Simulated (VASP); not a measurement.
# SmClO (P4/nmm) in VASP: single point with PBEsol+U

Aim: the single point of SmClO with PBEsol+U.

Program: VASP 6.6.1. These are calculated values, not measurements. Logs are shortened: lines on timing, memory, paths and dates and some standing lists are left out, and cuts for length are marked.

**1. The cell of the first run**

The structure is tetragonal, space group P4/nmm (No. 129). Conventional cell: a = 3.940 Å, b = 3.940 Å, c = 6.685 Å, α = 90.00°, β = 90.00°, γ = 90.00°. Within 3.1 Å of Sm (site symmetry 4mm) lie 4 O at 2.29 Å and 5 Cl at 3.02 to 3.09 Å. Cl (site symmetry 4mm) has 6 Sm at 3.02 to 3.67 Å and 4 O at 3.18 Å and 8 Cl at 3.26 to 3.94 Å within 4.0 Å. Within 3.0 Å of O (site symmetry -4m2) lie 4 Sm at 2.29 Å and 4 O at 2.79 Å.

**2. Single point, PBEsol+U, collinear spin, antiferromagnetic start**

INCAR

```
SYSTEM = SmClO
ALGO = Normal
EDIFF = 1E-6
ENCUT = 520
GGA = PS
ISIF = 2
ISMEAR = 0
ISPIN = 2
LASPH = .True.
LCHARG = .True.
LDAU = .True.
LDAUJ = 0 0 0
LDAUL = 3 -1 -1
LDAUPRINT = 1
LDAUTYPE = 2
LDAUU = 6 0 0
LELF = .True.
LMAXMIX = 6
LORBIT = 11
LREAL = .False.
LVHAR = .True.
LWAVE = .False.
MAGMOM = 5 -5 0 0 0 0
NBANDS = 42
NELM = 150
PREC = Accurate
SIGMA = 0.02
```

KPOINTS

```
k-points
0
Gamma
  6 6 4
  0 0 0
```

POSCAR

```
SmClO
1.0
    3.9402558259      0.0000000000      0.0000000000
    0.0000000000      3.9402558259      0.0000000000
    0.0000000000      0.0000000000      6.6850172407
Sm Cl O
2 2 2
Direct
    0.0000000000      0.5000000000      0.1751927662
    0.5000000000      0.0000000000      0.8248072304
    0.0000000000      0.5000000000      0.6265295199
    0.5000000000      0.0000000000      0.3734704783
    0.0000000000      0.0000000000      0.0000000026
    0.5000000000      0.5000000000      0.0000000026
```

Potentials or basis: VASP PAW PBE potentials, release 64 (Sm, Cl, O).

Run with:

```console
$ cat potpaw_PBE.64/Sm/POTCAR potpaw_PBE.64/Cl/POTCAR potpaw_PBE.64/O/POTCAR > POTCAR
$ mpirun -np 1 vasp_std > vasp.out
```

OUTCAR:

```text
SYSTEM = SmClO
   EDIFF = 1E-6
   ENCUT = 520
   GGA = PS
   ISIF = 2
   ISMEAR = 0
   ISPIN = 2
   LASPH = .True.
   LORBIT = 11
   LREAL = .False.
   NELM = 150
   PREC = Accurate

 ion  position               nearest neighbor table
   1  0.000  0.500  0.175-   5 2.29   6 2.29   5 2.29   6 2.29   3 3.02   4 3.09   4 3.09   4 3.09
                             4 3.09
   2  0.500  0.000  0.825-   5 2.29   6 2.29   6 2.29   5 2.29   4 3.02   3 3.09   3 3.09   3 3.09
                             3 3.09
   3  0.000  0.500  0.627-   1 3.02   2 3.09   2 3.09   2 3.09   2 3.09
   4  0.500  0.000  0.373-   2 3.02   1 3.09   1 3.09   1 3.09   1 3.09
   5  0.000  0.000  0.000-   1 2.29   1 2.29   2 2.29   2 2.29
   6  0.500  0.500  0.000-   1 2.29   1 2.29   2 2.29   2 2.29

  LATTYP: Found a simple tetragonal cell.
 ALAT       =     3.9402558259
 C/A-ratio  =     1.6965947228

  Lattice vectors:

 A1 = (   3.9402558259,   0.0000000000,   0.0000000000)
 A2 = (   0.0000000000,   3.9402558259,   0.0000000000)
 A3 = (   0.0000000000,   0.0000000000,   6.6850172407)

Analysis of symmetry for initial positions (statically):
=====================================================================
 Subroutine PRICEL returns:
 Original cell was already a primitive cell.

 Routine SETGRP: Setting up the symmetry group for a
 simple tetragonal supercell.

 Subroutine GETGRP returns: Found 16 space group operations
 (whereof  8 operations were pure point group operations)
 out of a pool of 16 trial point group operations.

The static configuration has the point symmetry D_2d.
 The point group associated with its full space group is D_4h.

Analysis of symmetry for dynamics (positions and initial velocities):
=====================================================================
 Subroutine PRICEL returns:
 Original cell was already a primitive cell.

 Routine SETGRP: Setting up the symmetry group for a
 simple tetragonal supercell.

 Subroutine GETGRP returns: Found 16 space group operations
 (whereof  8 operations were pure point group operations)
 out of a pool of 16 trial point group operations.

[... 248 lines left out ...]
  o =  0.9941  v =  0.0000  0.0000  0.0000  0.0000  0.0000  0.0000  0.0000  0.7309  0.0000  0.6825  0.0000 -0.0000 -0.0000  0.0000      0.0000  0.0000  0.0000  0.0000  0.0000  0.0000  0.0000  0.0000  0.0000  0.0000  0.0000  0.0000  0.0000  0.0000
  o =  0.9941  v =  0.0000  0.0000  0.0000  0.0000  0.0000  0.0000  0.0000  0.0000 -0.0000  0.0000 -0.0000  0.6825  0.0000 -0.7309      0.0000  0.0000  0.0000  0.0000  0.0000  0.0000  0.0000  0.0000  0.0000  0.0000  0.0000  0.0000  0.0000  0.0000

 number of electron      57.9999971 magnetization      -0.0000000

 Free energy of the ion-electron system (eV)
  ---------------------------------------------------
  ext. energy  EPLUGINS =         0.00000000
  ---------------------------------------------------
  free energy    TOTEN  =       -48.50471150 eV

  energy without entropy =      -48.50471150  energy(sigma->0) =      -48.50471150

 E-fermi :   2.7402     XC(G=0): -10.8787

 val. band max:        2.5341991432   @ k =   0.0000   0.0000   0.0000
 cond. band min:       4.8414903064   @ k =   0.5000   0.5000   0.5000
 fundamental gap:      2.3072911632
 Fermi energy:         2.7401958366

 spin component 1

 k-point     1 :       0.0000    0.0000    0.0000
  band No.  band energies     occupation
      1     -36.3716      1.00000
      2     -34.1395      1.00000
      3     -16.8206      1.00000
      4     -15.4884      1.00000
      5     -15.4884      1.00000
      6     -15.0386      1.00000
[... 2105 lines left out ...]
     40       9.0914      0.00000
     41       9.1105      0.00000

 [... further k-points ...]

 [bands above 41 left out]

------------------------ aborting loop because EDIFF is reached ----------------------------------------

  FORCE on cell =-STRESS in cart. coord.  units (eV):
  Direction    XX          YY          ZZ          XY          YZ          ZX
  --------------------------------------------------------------------------------------
  -------------------------------------------------------------------------------------
  Total        0.6051713      0.6051713      0.3895464      0.0000000      0.0000000      0.0000000
  in kB        9.3419492      9.3419492      6.0133770      0.0000000      0.0000000      0.0000000
  external PRESSURE =       8.2324252 kB  Pullay stress =       0.0000000 kB

 VOLUME and BASIS-vectors are now :
 -----------------------------------------------------------------------------
  energy-cutoff  :      520.00
  volume of cell :      103.79
      direct lattice vectors                 reciprocal lattice vectors
     3.940255826  0.000000000  0.000000000     0.253790628  0.000000000  0.000000000
     0.000000000  3.940255826  0.000000000     0.000000000  0.253790628  0.000000000
     0.000000000  0.000000000  6.685017241     0.000000000  0.000000000  0.149588245

 POSITION                                       TOTAL-FORCE (eV/Angst)
 -----------------------------------------------------------------------------------
      0.00000      1.97013      1.17117         0.000000      0.000000      0.145800
      1.97013      0.00000      5.51385        -0.000000      0.000000     -0.145800
      0.00000      1.97013      4.18836        -0.000000      0.000000      0.004793
      1.97013      0.00000      2.49666        -0.000000      0.000000     -0.004793
      0.00000      0.00000      0.00000        -0.000000      0.000000     -0.000000
      1.97013      1.97013      0.00000         0.000000     -0.000000     -0.000000
 -----------------------------------------------------------------------------------
    total drift:                                0.000000      0.000000      0.000006

  FREE ENERGIE OF THE ION-ELECTRON SYSTEM (eV)
  ---------------------------------------------------
  free  energy   TOTEN  =       -48.5047114994 eV

  energy  without entropy=      -48.5047114994  energy(sigma->0) =      -48.50471150

 total charge

# of ion       s       p       d       f       tot
--------------------------------------------------
    1        2.024   5.644   0.592   5.088  13.348
    2        2.024   5.644   0.592   5.088  13.348
    3        1.586   3.538   0.000   0.000   5.124
    4        1.586   3.538   0.000   0.000   5.124
    5        1.559   3.481   0.000   0.000   5.040
    6        1.559   3.481   0.000   0.000   5.040
--------------------------------------------------
tot         10.338  25.326   1.185  10.176  47.025

 magnetization (x)

# of ion       s       p       d       f       tot
--------------------------------------------------
    1       -0.013  -0.078   0.053   4.956   4.918
    2        0.013   0.078  -0.053  -4.956  -4.918
    3        0.000   0.007   0.000   0.000   0.007
    4       -0.000  -0.007   0.000   0.000  -0.007
    5        0.000   0.000   0.000   0.000   0.000
    6        0.000   0.000   0.000   0.000   0.000
--------------------------------------------------
tot          0.000   0.000   0.000   0.000   0.000
```

stdout:

```text
POSCAR found type information on POSCAR SmClO
 POSCAR found :  3 types and       6 ions
 scaLAPACK will be used
 -----------------------------------------------------------------------------
|                                                                             |
|                                                                             |
|     You enforced a specific xc type in the INCAR file but a different       |
|     I HOPE YOU KNOW WHAT YOU ARE DOING!                                     |
|                                                                             |
 -----------------------------------------------------------------------------

 LDA part: xc-table for (Slater+PW92), standard interpolation
 POSCAR, INCAR and KPOINTS ok, starting setup
 FFT: planning ... GRIDC
 FFT: planning ... GRID_SOFT
 FFT: planning ... GRID
 WAVECAR not read
 entering main loop
```

Run time: 44 min. Hardware: 1 thread of Intel Xeon Platinum 8259CL at 2.50GHz (Skylake/Cascade Lake), shared host; peak memory 0.39 GiB.

What came out:

| Property | Result |
| --- | --- |
| Free energy | -48.5047 eV |
| Pressure | 0.8 GPa |
| Largest force | 0.146 eV/Å |
| Band gap on the k mesh | 2.31 eV (least direct gap 2.36 eV) |
| Net moment | 0.00 μB per cell |
| Site moments | Sm +4.92, -4.92; Cl +0.01, -0.01; O +0.00 μB |
| Valence electrons inside the program's atomic spheres | Sm 13.35; Cl 5.12; O 5.04 |

Forces in eV/Å, atoms in the order of the input:
```
Sm   0.000  0.000  0.146
Sm   0.000  0.000 -0.146
Cl   0.000  0.000  0.005
Cl   0.000  0.000 -0.005
O    0.000  0.000  0.000
O    0.000  0.000  0.000
```

Eigenvalues of the final occupation matrices:
```csv
site,spin,trace,eigenvalues
site 1 f,1,5.03,0.02 0.04 0.99 0.99 0.99 0.99 0.99
site 1 f,2,0.07,0.01 0.01 0.01 0.01 0.01 0.01 0.02
site 2 f,1,0.07,0.01 0.01 0.01 0.01 0.01 0.01 0.02
site 2 f,2,5.03,0.02 0.04 0.99 0.99 0.99 0.99 0.99
```

Caveat: the magnetic or orbital state may not be the lowest; the PAW data sets were made with another functional, which shifts forces and pressure a little; spin-orbit coupling is left out, which moves the levels of the heavy elements.
